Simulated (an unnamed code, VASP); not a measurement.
# CrO2 in two plane-wave programs, part 2 of 2

Aim: how closely do two programs agree when they are given the same cell, functional and k mesh? The cell is taken from a series of runs on this material, whose earlier steps may have relaxed, scaled, displaced or heated it; both programs get it as it stands.

VASP 6.6.1 and the unnamed code.

So far: Starting point; the unnamed code: single point, B3LYP.

In doubt: where a d or f shell is part filled, a hybrid can land on a higher state (step 2), so the values of those runs are not to be relied on.

## 3. VASP: single point, B3LYP

Level of this step: B3LYP, spin-polarised from a ferromagnetic start; plane waves and PAW (Cr_pv, O) (VASP).

The same cell, functional (in two slightly different forms), mesh and smearing now go to VASP, with its own data sets.

Lines of VASP's logs that name or quote its potential files are left out.

The run reads the wave functions of an earlier VASP run, which isn't shown here.

Input file INCAR:

```
SYSTEM = CrO2
PREC = Accurate
ENCUT = 520
EDIFF = 1E-06
NELM = 100
ISMEAR = -1
SIGMA = 0.02
LREAL = .FALSE.
ALGO = Normal
LHFCALC = .TRUE.
AEXX = 0.2
GGA = B3
AGGAX = 0.72
AGGAC = 0.81
ALDAC = 0.19
LASPH = .TRUE.
NBANDS = 35
ISPIN = 2
MAGMOM = 1.84 1.84 -0.11 -0.11 -0.11 -0.11
LMAXMIX = 4
PRECFOCK = Fast
LORBIT = 11
LWAVE = .FALSE.
LCHARG = .FALSE.
KPAR = 4
NCORE = 2
ISIF = 2
```

Input file POSCAR:

```
CrO2
1.0
    4.4210000000      0.0000000000      0.0000000000
    0.0000000000      4.4210000000      0.0000000000
    0.0000000000      0.0000000000      2.9170000000
Cr O
2 4
Direct
    0.5000000000      0.5000000000      0.5000000000
    0.0000000000      0.0000000000      0.0000000000
    0.8016834689      0.1983165311      0.5000000000
    0.6983165311      0.6983165311      0.0000000000
    0.1983165311      0.8016834689      0.5000000000
    0.3016834689      0.3016834689      0.0000000000
```

Input file KPOINTS:

```
Automatic mesh
0
Gamma
3 3 5
0 0 0
```

The projector-augmented-wave data sets are Cr_pv and O (PBE family, release 64).

Run with:

```console
mpirun -np 8 vasp_std
```

Numbers of over 12 decimals in the logs are rounded to 6 here.

The program printed:

```text
[banner, memory and clock lines left out]
running    8 mpi-ranks, on    1 nodes
 distrk:  each k-point on    2 cores,    4 groups
 distr:  one band on    2 cores,    1 groups

 POSCAR found type information on POSCAR CrO
 POSCAR found :  2 types and       6 ions
|                                                                             |
|               ----> ADVICE to this user running VASP <----                  |
|                                                                             |
|     You enforced a specific xc type in the INCAR file but a different       |
|     [... a line on the potential file left out ...]
|     I HOPE YOU KNOW WHAT YOU ARE DOING!                                     |
|                                                                             |

 LDA part: xc-table for (Slater(with rela. corr.)+VWN3), standard interpolation
 found WAVECAR, reading the header
 POSCAR, INCAR and KPOINTS ok, starting setup
 FFT: planning ... GRIDC
 FFT: planning ... GRID_SOFT
 FFT: planning ... GRID
 reading WAVECAR
 the WAVECAR file was read successfully
 initial charge from wavefunction
 entering main loop
       N       E                     dE             d eps       ncg     rms          rms(c)
DAV:   1    -0.635117963674E+02   -0.63512E+02   -0.12852E+00  1308   0.127E+01    0.534E+00
DAV:   2    -0.633929947190E+02    0.11880E+00   -0.12458E+00  1373   0.137E+01    0.389E+00
DAV:   3    -0.634629512512E+02   -0.69957E-01   -0.23695E-01  1326   0.548E+00    0.294E+00
DAV:   4    -0.635043775137E+02   -0.41426E-01   -0.51245E-02  1409   0.174E+00    0.222E+00
DAV:   5    -0.635457145048E+02   -0.41337E-01   -0.57419E-02  1330   0.225E+00    0.138E+00
DAV:   6    -0.635572304196E+02   -0.11516E-01   -0.17470E-02  1476   0.669E-01    0.108E+00
DAV:   7    -0.635596030392E+02   -0.23726E-02   -0.51639E-03  1610   0.398E-01    0.824E-01
DAV:   8    -0.635605972831E+02   -0.99424E-03   -0.21366E-03  1610   0.379E-01    0.662E-01
DAV:   9    -0.635610545230E+02   -0.45724E-03   -0.74977E-04  1711   0.178E-01    0.511E-01
DAV:  10    -0.635612366996E+02   -0.18218E-03   -0.25896E-04  1631   0.964E-02    0.388E-01
DAV:  11    -0.635613018428E+02   -0.65143E-04   -0.11508E-04  1613   0.740E-02    0.278E-01
DAV:  12    -0.635613249146E+02   -0.23072E-04   -0.48732E-05  1621   0.405E-02    0.192E-01
DAV:  13    -0.635613328370E+02   -0.79224E-05   -0.19427E-05  1529   0.221E-02    0.126E-01
DAV:  14    -0.635613357954E+02   -0.29583E-05   -0.79882E-06  1184   0.158E-02    0.800E-02
DAV:  15    -0.635613369800E+02   -0.11847E-05   -0.36580E-06   797   0.979E-03    0.493E-02
DAV:  16    -0.635613374597E+02   -0.47970E-06   -0.14779E-06   761   0.595E-03
   1 F= -.63561337E+02 E0= -.63561029E+02  d E =-.616131E-03  mag=     4.0000
```

OUTCAR, selected parts (step 3):

```text
ion  position               nearest neighbor table
   1  0.500  0.500  0.500-   3 1.89   5 1.89   4 1.91   6 1.91   4 1.91   6 1.91
   2  0.000  0.000  0.000-   4 1.89   6 1.89   5 1.91   3 1.91   3 1.91   5 1.91
   3  0.802  0.198  0.500-   1 1.89   2 1.91   2 1.91
   4  0.698  0.698  0.000-   2 1.89   1 1.91   1 1.91
   5  0.198  0.802  0.500-   1 1.89   2 1.91   2 1.91
   6  0.302  0.302  0.000-   2 1.89   1 1.91   1 1.91

  LATTYP: Found a simple tetragonal cell.
 ALAT       =     4.4210000000
 C/A-ratio  =     0.6598054739

 Subroutine GETGRP returns: Found 16 space group operations
 (whereof  8 operations were pure point group operations)

The static configuration has the point symmetry D_2h.
 The point group associated with its full space group is D_4h.

 Found      9 irreducible k-points:

   k-points           NKPTS =      9   k-points in BZ     NKDIM =     45   number of bands    NBANDS=     35

   dimension x,y,z NGX =    36 NGY =   36 NGZ =   24
   dimension x,y,z NGXF=    72 NGYF=   72 NGZF=   48

   ENCUT  =  520.0 eV  38.22 Ry    6.18 a.u.   8.22  8.22  5.42*2*pi/ulx,y,z

   NELECT =      48.0000    total number of electrons

 k-points in reciprocal lattice and weights: Automatic mesh
   0.00000000  0.00000000  0.00000000       0.022
   0.33333333  0.00000000  0.00000000       0.089
   0.33333333  0.33333333  0.00000000       0.089
   0.00000000  0.00000000  0.20000000       0.044
   0.33333333  0.00000000  0.20000000       0.178
   0.33333333  0.33333333  0.20000000       0.178
   0.00000000  0.00000000  0.40000000       0.044
   0.33333333  0.00000000  0.40000000       0.178
   0.33333333  0.33333333  0.40000000       0.178

  exchange ACFDT corr.  =         0.00000000  see jH, gK, PRB 81, 115126

 average (electrostatic) potential at core
       1 -67.1531       2 -67.1531       3 -64.3136       4 -64.3136       5 -64.3136
       6 -64.3136

 E-fermi :   5.1762

 spin component 1
 k-point     1 :       0.0000    0.0000    0.0000
  band No.  band energies     occupation
    ...
     23       3.0307      1.00000
     24       3.7182      1.00000
     25       3.7318      1.00000
     26       3.7318      1.00000
     27       4.3651      1.00000
     28       7.3662      0.00000
     29       7.4940      0.00000
     30      10.2516      0.00000
     31      10.2516      0.00000
     32      11.3655      0.00000
    ...

 k-point     2 :       0.3333    0.0000    0.0000
  band No.  band energies     occupation
    ...
     22       2.6132      1.00000
     23       3.1403      1.00000
     24       3.2775      1.00000
     25       3.6286      1.00000
     26       3.7546      1.00000
     27       5.7885      0.00000
     28       6.9698      0.00000
     29       8.8458      0.00000
     30      10.0405      0.00000
     31      10.0829      0.00000
    ...

 k-point     3 :       0.3333    0.3333    0.0000
  band No.  band energies     occupation
    ...
     22       2.0764      1.00000
     23       2.3291      1.00000
     24       2.8021      1.00000
     25       3.1460      1.00000
     26       3.3879      1.00000
     27       6.6805      0.00000
     28       7.1285      0.00000
     29       8.8931      0.00000
     30       9.9797      0.00000
     31      10.0531      0.00000
    ...

 k-point     4 :       0.0000    0.0000    0.2000
  band No.  band energies     occupation
    ...
     23       3.0227      1.00000
     24       3.4892      1.00000
     25       4.1264      1.00000
     26       4.4191      1.00000
     27       4.4191      1.00000
     28       7.2192      0.00000
     29       7.8301      0.00000
     30       9.7075      0.00000
     31       9.7075      0.00000
     32      10.7767      0.00000
    ...

 k-point     5 :       0.3333    0.0000    0.2000
  band No.  band energies     occupation
    ...
     22       2.6792      1.00000
     23       3.3770      1.00000
     24       3.6479      1.00000
     25       3.8174      1.00000
     26       3.9877      1.00000
     27       5.8211      0.00000
     28       6.7567      0.00000
     29       8.7109      0.00000
     30       9.0878      0.00000
     31       9.8719      0.00000
    ...

 k-point     6 :       0.3333    0.3333    0.2000
  band No.  band energies     occupation
    ...
     22       2.4947      1.00000
     23       2.7947      1.00000
     24       3.2952      1.00000
     25       3.5076      1.00000
     26       3.5466      1.00000
     27       6.4213      0.00000
     28       6.7769      0.00000
     29       8.9817      0.00000
     30       9.3245      0.00000
     31       9.7781      0.00000
    ...

  Total        0.6734011      0.6734011      1.9019396      0.0000000      0.0000000      0.0000000
  in kB       18.9237391     18.9237391     53.4478020      0.0000000      0.0000000      0.0000000
  external PRESSURE =      30.4317600 kB  Pullay stress =       0.0000000 kB

  energy-cutoff  :      520.00
  volume of cell :       57.01
      direct lattice vectors                 reciprocal lattice vectors
     4.421000000  0.000000000  0.000000000     0.226193169  0.000000000  0.000000000
     0.000000000  4.421000000  0.000000000     0.000000000  0.226193169  0.000000000
     0.000000000  0.000000000  2.917000000     0.000000000  0.000000000  0.342817964

 POSITION                                       TOTAL-FORCE (eV/Angst)
 -----------------------------------------------------------------------------------
      2.21050      2.21050      1.45850         0.000000      0.000000      0.000000
      0.00000      0.00000      0.00000         0.000000      0.000000      0.000000
      3.54424      0.87676      1.45850        -0.165871      0.165871     -0.000000
      3.08726      3.08726      0.00000         0.165871      0.165871     -0.000000
      0.87676      3.54424      1.45850         0.165871     -0.165871      0.000000
      1.33374      1.33374      0.00000        -0.165871     -0.165871      0.000000
 -----------------------------------------------------------------------------------
    total drift:                               -0.000000     -0.000000      0.000000

  FREE ENERGIE OF THE ION-ELECTRON SYSTEM (eV)
  ---------------------------------------------------
  free  energy   TOTEN  =       -63.5613374597 eV

  energy  without entropy=      -63.5607213288  energy(sigma->0) =      -63.56102939

 total charge
# of ion       s       p       d       tot
------------------------------------------
    1        0.377   6.478   3.939  10.794
    2        0.377   6.478   3.939  10.794
    3        1.568   3.512   0.000   5.080
    4        1.568   3.512   0.000   5.080
    5        1.568   3.512   0.000   5.080
    6        1.568   3.512   0.000   5.080
--------------------------------------------------
tot          7.027  27.006   7.877  41.910

 magnetization (x)
# of ion       s       p       d       tot
------------------------------------------
    1        0.027   0.031   2.160   2.217
    2        0.027   0.031   2.160   2.217
    3       -0.004  -0.117   0.000  -0.121
    4       -0.004  -0.117   0.000  -0.121
    5       -0.004  -0.117   0.000  -0.121
    6       -0.004  -0.117   0.000  -0.121
--------------------------------------------------
tot          0.036  -0.405   4.319   3.950

[... 6 further parts left out ...]
```

The magnetic state follows from one typed start and may not be the lowest.

## 4. Comparison

Known differences besides the potentials themselves: exact exchange at q = 0 is treated differently, which shows on coarse meshes; VASP keeps PBE cores, the unnamed code makes them for the functional; the data sets hold 52 valence electrons in the unnamed code (on its default PAW (the set named soft_2) files) and 48 in VASP; the cutoff is 420 eV in the unnamed code and 520 eV in VASP; VASP's log shows a relativistic correction to its local exchange, the unnamed code's none; VASP takes a coarser grid for exact exchange (PRECFOCK = Fast); site moments are counted in spheres of each program's own size. Total energies have different zeros and are not compared.

Compared:

| quantity | unnamed code | VASP | difference |
| --- | --- | --- | --- |
| total moment (μB) | 4.00 | 4.00 | 0.00 |
| moment on Cr1 (μB) | 1.84 | 2.22 | -0.38 |
| moment on Cr2 (μB) | 1.84 | 2.22 | -0.38 |
| moment on O3 (μB) | -0.10 | -0.12 | +0.02 |
| moment on O4 (μB) | -0.10 | -0.12 | +0.02 |
| moment on O5 (μB) | -0.10 | -0.12 | +0.02 |
| moment on O6 (μB) | -0.10 | -0.12 | +0.02 |

## 5. Results

- difference in total moment (single point, B3LYP): 0 μB

The difference in total moment is 0 μB (single point, B3LYP). The data sets hold unlike numbers of valence electrons (52 in the unnamed code and 48 in VASP), so part of the differences may come from the potentials. Such differences can come from data sets, numerical settings and the points named under the comparisons, not from the functional's error against experiment.

[Lines on the potential files, build, host, timing and source positions are cut from VASP's logs without a mark.]

[Logs are printed without paths, hosts, clocks, repeated set-up lines and the standing remarks that a program may print on its own settings, such as how far it seeks lower states.]

[Hosts, paths, dates, database ids (printed as entryN), source tags and the programs' standing remarks are cut or masked in the printed files.]

[VASP runs that did not converge can be left out without a line of their own.]
